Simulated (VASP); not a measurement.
# Cd15InTe16 (a cell with a defect) in VASP: notebook

Runs on Cd15InTe16 (a cell with a defect). Level: PBE. Tasks: single point.

Program: VASP 6.6.1. These are calculated values, not measurements. Logs are shortened: lines on timing, memory, paths and dates and some standing lists are left out, and cuts for length are marked.

### 1 The cell of the first run

The cell holds a defect, 32 atoms: a = 11.356 Å, b = 11.356 Å, c = 11.356 Å, α = 109.47°, β = 109.47°, γ = 109.47°.

### 2 Single point, PBE

INCAR reads:

```
SYSTEM = Cd15InTe16
  PREC = Accurate
  ENCUT = 400
  EDIFF = 1E-6
  ISMEAR = 0
  SIGMA = 0.01
  LREAL = Auto
  LASPH = .True.
  NELM = 120
  ALGO = Normal
  ISIF = 2
  LWAVE = .False.
  LCHARG = .False.
  GGA = PE
  NELECT = 290.0
  NBANDS = 166
  GGA_COMPAT = .False.
```

KPOINTS reads:

```
Automatic mesh
0
Gamma
  1 1 1
  0.25 0.25 0.25
```

POSCAR reads:

```
Cd15InTe16
1.0
   -6.5562488700      6.5562488700     -6.5562488700
    6.5562488700      6.5562488700      6.5562488700
    6.5562488700     -6.5562488700     -6.5562488700
Cd In Te
15 1 16
Direct
    0.0000000000      0.0000000000      0.0000000000
    0.0000000000      0.2500000000      0.7500000000
    0.0000000000      0.5000000000      0.5000000000
    0.0000000000      0.7500000000      0.2500000000
    0.2500000000      0.0000000000      0.7500000000
    0.2500000000      0.2500000000      0.5000000000
    0.2500000000      0.7500000000      0.0000000000
    0.5000000000      0.0000000000      0.5000000000
    0.5000000000      0.2500000000      0.2500000000
    0.5000000000      0.5000000000      0.0000000000
    0.5000000000      0.7500000000      0.7500000000
    0.7500000000      0.0000000000      0.2500000000
    0.7500000000      0.2500000000      0.0000000000
    0.7500000000      0.5000000000      0.7500000000
    0.7500000000      0.7500000000      0.5000000000
    0.2500000000      0.5000000000      0.2500000000
    0.0000000000      0.0000000000      0.7500000000
    0.0000000000      0.2500000000      0.5000000000
    0.0000000000      0.5000000000      0.2500000000
    0.0000000000      0.7500000000      0.0000000000
    0.2500000000      0.0000000000      0.5000000000
    0.2500000000      0.2500000000      0.2500000000
    0.2500000000      0.5000000000      0.0000000000
    0.2500000000      0.7500000000      0.7500000000
    0.5000000000      0.0000000000      0.2500000000
    0.5000000000      0.2500000000      0.0000000000
    0.5000000000      0.5000000000      0.7500000000
    0.5000000000      0.7500000000      0.5000000000
    0.7500000000      0.0000000000      0.0000000000
    0.7500000000      0.2500000000      0.7500000000
    0.7500000000      0.5000000000      0.5000000000
    0.7500000000      0.7500000000      0.2500000000
```

Potentials or basis: VASP PAW PBE potentials, release 64 (Cd, In_d, Te).

Command:

```console
$ cat potpaw_PBE.64/Cd/POTCAR potpaw_PBE.64/In_d/POTCAR potpaw_PBE.64/Te/POTCAR > POTCAR
$ mpirun -np 1 vasp_std > vasp.out
```

OUTCAR:

```text
SYSTEM = Cd15InTe16
   PREC = Accurate
   ENCUT = 400
   EDIFF = 1E-6
   ISMEAR = 0
   LREAL = Auto
   LASPH = .True.
   NELM = 120
   ISIF = 2
   GGA = PE
   NELECT = 290.0

 ion  position               nearest neighbor table
   1  0.000  0.000  0.000-  17 2.84  20 2.84  22 2.84  29 2.84
   2  0.000  0.250  0.750-  17 2.84  18 2.84  23 2.84  30 2.84
   3  0.000  0.500  0.500-  18 2.84  19 2.84  24 2.84  31 2.84
   4  0.000  0.750  0.250-  19 2.84  20 2.84  21 2.84  32 2.84
   5  0.250  0.000  0.750-  17 2.84  21 2.84  24 2.84  26 2.84
   6  0.250  0.250  0.500-  18 2.84  21 2.84  22 2.84  27 2.84
[... 24 lines left out ...]
  31  0.750  0.500  0.500-   3 2.84   9 2.84  14 2.84  15 2.84
  32  0.750  0.750  0.250-   4 2.84  10 2.84  12 2.84  15 2.84

  LATTYP: Found a body centered cubic cell.
 ALAT       =    13.1124977400

  Lattice vectors:

 A1 = (  -6.5562488700,   6.5562488700,  -6.5562488700)
 A2 = (   6.5562488700,   6.5562488700,   6.5562488700)
 A3 = (   6.5562488700,  -6.5562488700,  -6.5562488700)

Analysis of symmetry for initial positions (statically):
=====================================================================
 Subroutine PRICEL returns:
 Original cell was already a primitive cell.

 Routine SETGRP: Setting up the symmetry group for a
 body centered cubic supercell.

 Subroutine GETGRP returns: Found 24 space group operations
 (whereof  2 operations were pure point group operations)
 out of a pool of 48 trial point group operations.

The static configuration has the point symmetry C_1h.
 The point group associated with its full space group is T_d .

Analysis of symmetry for dynamics (positions and initial velocities):
=====================================================================
 Subroutine PRICEL returns:
 Original cell was already a primitive cell.

 Routine SETGRP: Setting up the symmetry group for a
 body centered cubic supercell.

 Subroutine GETGRP returns: Found 24 space group operations
 (whereof  2 operations were pure point group operations)
 out of a pool of 48 trial point group operations.

The dynamic configuration has the point symmetry C_1h.
 The point group associated with its full space group is T_d .

 Subroutine INISYM returns: Found 24 space group operations
 (whereof  2 operations are pure point group operations),
 and found     1 'primitive' translations

----------------------------------------------------------------------------------------

                                     Primitive cell

  volume of cell :    1127.2657

  direct lattice vectors                    reciprocal lattice vectors
    -6.556248870  6.556248870 -6.556248870     0.000000000  0.076263121 -0.076263121
     6.556248870  6.556248870  6.556248870     0.076263121  0.076263121  0.000000000
     6.556248870 -6.556248870 -6.556248870     0.076263121  0.000000000 -0.076263121

  length of vectors
    11.355756150 11.355756150 11.355756150     0.107852340  0.107852340  0.107852340

  position of ions in fractional coordinates (direct lattice)
     0.000000000  0.000000000  0.000000000
     0.000000000  0.250000000  0.750000000
     0.000000000  0.500000000  0.500000000
     0.000000000  0.750000000  0.250000000
     0.250000000  0.000000000  0.750000000
     0.250000000  0.250000000  0.500000000
[... 24 lines left out ...]
     0.750000000  0.500000000  0.500000000
     0.750000000  0.750000000  0.250000000

  ion indices of the primitive-cell ions
   primitive index   ion index
                 1           1
                 2           2
                 3           3
                 4           4
                 5           5
                 6           6
[... 24 lines left out ...]
                31          31
                32          32

----------------------------------------------------------------------------------------

 KPOINTS: Automatic mesh

Automatic generation of k-mesh.
 Grid dimensions read from file:
 generate k-points for:    1    1    1

 Generating k-lattice:

  Cartesian coordinates                     Fractional coordinates (reciprocal lattice)
     0.000000000  0.076263121 -0.076263121     1.000000000  0.000000000  0.000000000
     0.076263121  0.076263121  0.000000000     0.000000000  1.000000000  0.000000000
     0.076263121  0.000000000 -0.076263121     0.000000000  0.000000000  1.000000000

  Length of vectors
     0.107852340  0.107852340  0.107852340

  Shift w.r.t. Gamma in fractional coordinates (k-lattice)
     0.250000000  0.250000000  0.250000000

 Subroutine IBZKPT returns following result:
 ===========================================

 Found      1 irreducible k-points:

 Following reciprocal coordinates:
            Coordinates               Weight
  0.250000  0.250000  0.250000      2.000000
   k-points           NKPTS =      1   k-points in BZ     NKDIM =      1   number of bands    NBANDS=    166
   number of dos      NEDOS =    301   number of ions     NIONS =     32
[... 6 lines left out ...]
 SYSTEM =  Cd15InTe16
   PREC   = accura    normal or accurate (medium, high low for compatibility)
   ISTART =      0    job   : 0-new  1-cont  2-samecut
   ICHARG =      2    charge: 1-file 2-atom 10-const
   ISPIN  =      1    spin polarized calculation?
   LNONCOLLINEAR =      F non collinear calculations
   LSORBIT =      F    spin-orbit coupling
   LASPH  =      T    aspherical Exc in radial PAW
   ENCUT  =  400.0 eV  29.40 Ry    5.42 a.u.  18.52 18.52 18.52*2*pi/ulx,y,z
   NELM   =    120;   NELMIN=  2; NELMDL= -5     # of ELM steps
   EDIFF  = 0.1E-05   stopping-criterion for ELM
   LREAL  =      T    real-space projection
   EDIFFG = 0.1E-04   stopping-criterion for IOM
   NSW    =      0    number of steps for IOM
   IBRION =     -1    ionic relax: 0-MD 1-quasi-New 2-CG
   NFREE  =      0    steps in history (QN), initial steepest desc. (CG)
   ISIF   =      2    stress and relaxation
   ISYM   =      2    0-nonsym 1-usesym 2-fastsym
   POTIM  = 0.5000    time-step for ionic-motion
   TEBEG  =    0.0;   TEEND  =   0.0 temperature during run
   PSTRESS=    0.0 pullay stress
   NELECT =     290.0000    total number of electrons
   NUPDOWN=      -1.0000    fix difference up-down
   EMIN   =  10.00;   EMAX   =-10.00  energy-range for DOS
   EFERMI =   0.00;   METHOD = LEGACY
   ISMEAR =     0;   SIGMA  =   0.01  broadening in eV -4-tet -1-fermi 0-gaus
   EFERMI_NEDOS =   21; number of points for ismear=-14 and -15
   IALGO  =     38    algorithm
   IMIX   =      4    mixing-type and parameters
     AMIX     =   0.40;   BMIX     =  1.00
     AMIX_MAG =   1.60;   BMIX_MAG =  1.00
  volume/ion in A,a.u.               =      35.23       237.72
  Fermi-wavevector in a.u.,A,eV,Ry     =   1.041195  1.967573 14.749899  1.084087
  Thomas-Fermi vector in A             =   2.175805
   LORBIT       =      0    0 simple, 1 ext, 2 COOP (PROOUT), +10 PAW based schemes
   GGA     = PE    functional components
   LHFCALC =     F    Hartree Fock is set to
   AEXX    =    0.0000 exact exchange contribution
   IVDW    =     0    specifies the selected vdW correction
   LEPSILON=     F    determine dielectric tensor
   LRPA    =     F    only Hartree local field effects (RPA)
 non-spin polarized calculation
 Gauss-broadening in eV      SIGMA  =   0.01
  energy-cutoff  :      400.00
  volume of cell :     1127.27
 maximum number of plane-waves:     20544
 NGX is ok and might be reduce to    80
   NGX = 37   NGY = 37   NGZ = 37

 number of electron     290.0000061 magnetization

 Free energy of the ion-electron system (eV)
  ---------------------------------------------------
  ext. energy  EPLUGINS =         0.00000000
  ---------------------------------------------------
  free energy    TOTEN  =       -73.05278571 eV

  energy without entropy =      -73.05278571  energy(sigma->0) =      -73.05278571

 E-fermi :   3.8420     XC(G=0):  -8.4601

 val. band max:        3.7483098731   @ k =   0.2500   0.2500   0.2500
 cond. band min:       4.0669795474   @ k =   0.2500   0.2500   0.2500
 fundamental gap:      0.3186696743
 Fermi energy:         3.8420264457

 k-point     1 :       0.2500    0.2500    0.2500
  band No.  band energies     occupation
      1     -11.3335      2.00000
      2     -11.3335      2.00000
      3     -11.3335      2.00000
      4     -11.2318      2.00000
      5     -11.2318      2.00000
      6      -8.6599      2.00000
[... 149 lines left out ...]
    156       5.1048      0.00000
    157       5.1048      0.00000
 [bands above 157 left out]

------------------------ aborting loop because EDIFF is reached ----------------------------------------

  FORCE on cell =-STRESS in cart. coord.  units (eV):
  Direction    XX          YY          ZZ          XY          YZ          ZX
  --------------------------------------------------------------------------------------
  -------------------------------------------------------------------------------------
  Total       22.1574465     22.1574465     22.1574465      0.0000000     -0.0000000     -0.0000000
  in kB       31.4922730     31.4922730     31.4922730      0.0000000     -0.0000000     -0.0000000
  external PRESSURE =      31.4922730 kB  Pullay stress =       0.0000000 kB

 VOLUME and BASIS-vectors are now :
 -----------------------------------------------------------------------------
  energy-cutoff  :      400.00
  volume of cell :     1127.27
      direct lattice vectors                 reciprocal lattice vectors
    -6.556248870  6.556248870 -6.556248870     0.000000000  0.076263121 -0.076263121
     6.556248870  6.556248870  6.556248870     0.076263121  0.076263121  0.000000000
     6.556248870 -6.556248870 -6.556248870     0.076263121  0.000000000 -0.076263121

 POSITION                                       TOTAL-FORCE (eV/Angst)
 -----------------------------------------------------------------------------------
      0.00000      0.00000      0.00000         0.012495      0.012495     -0.051312
      6.55625     -3.27812     -3.27812         0.012495      0.051312     -0.012495
      6.55625      0.00000      0.00000        -0.012495      0.012495      0.051312
      6.55625      3.27812      3.27812        -0.012495     -0.051312     -0.012495
      3.27812     -3.27812     -6.55625        -0.000000     -0.000000     -0.000000
      3.27812      0.00000     -3.27812        -0.051312      0.012495      0.012495
[... 24 lines left out ...]
      1.63906      4.91719     -4.91719         0.087553     -0.087553      0.042392
      1.63906      8.19531     -1.63906         0.087553     -0.042392      0.087553
 -----------------------------------------------------------------------------------
    total drift:                               -0.000026     -0.000027      0.000026

  FREE ENERGIE OF THE ION-ELECTRON SYSTEM (eV)
  ---------------------------------------------------
  free  energy   TOTEN  =       -73.0527857061 eV

  energy  without entropy=      -73.0527857061  energy(sigma->0) =      -73.05278571
```

Run time: 3.9 min. Hardware: 1 thread of Intel Xeon 6975P-C (Granite Rapids), shared host; peak memory 0.99 GiB.

What came out:

```
Free energy   : -73.0528 eV
Largest force : 0.729 eV/Å
```

Forces on the atoms (eV/Å):
```
Cd   0.012  0.012 -0.051
Cd   0.012  0.051 -0.012
Cd  -0.012  0.012  0.051
Cd  -0.012 -0.051 -0.012
Cd   0.000  0.000  0.000
Cd  -0.051  0.012  0.012
Cd  -0.051 -0.012 -0.012
Cd  -0.012 -0.012 -0.051
Cd   0.012 -0.051  0.012
Cd   0.012 -0.012  0.051
Cd  -0.012  0.051  0.012
Cd   0.000  0.000  0.000
Cd   0.051  0.012 -0.012
Cd   0.000  0.000  0.000
Cd   0.051 -0.012  0.012
In   0.000  0.000  0.000
Te   0.042  0.088 -0.088
Te  -0.088  0.042  0.088
Te   0.421 -0.421  0.421
Te  -0.088 -0.088 -0.042
Te  -0.042 -0.088 -0.088
Te  -0.421 -0.421 -0.421
Te  -0.421  0.421  0.421
Te  -0.042  0.088  0.088
Te  -0.088 -0.042 -0.088
Te   0.042 -0.088  0.088
Te  -0.088  0.088  0.042
Te   0.421  0.421 -0.421
Te   0.088  0.042 -0.088
Te   0.088  0.088 -0.042
Te   0.088 -0.088  0.042
Te   0.088 -0.042  0.088
```

Levels at points of the mesh, in eV from the Fermi level:
| k point | band 141 | band 142 | band 143 | band 144 | band 145 | band 146 | band 147 | band 148 | band 149 | band 150 |
| --- | --- | --- | --- | --- | --- | --- | --- | --- | --- | --- |
| (0.25, 0.25, 0.25) | -2.07 | -2.06 | -2.06 | -2.06 | -0.09 | 0.22 | 0.22 | 0.22 | 0.89 | 1.18 |

Caveat: the k points lie up to 0.68 Å⁻¹ apart; the cell carries a net charge on a neutralising background, which shifts energy and pressure; the cell is charged against a uniform background, so pressure and absolute levels hang on convention; spin-orbit coupling is left out, which moves the levels of the heavy elements.

[end of part 1 of 2]
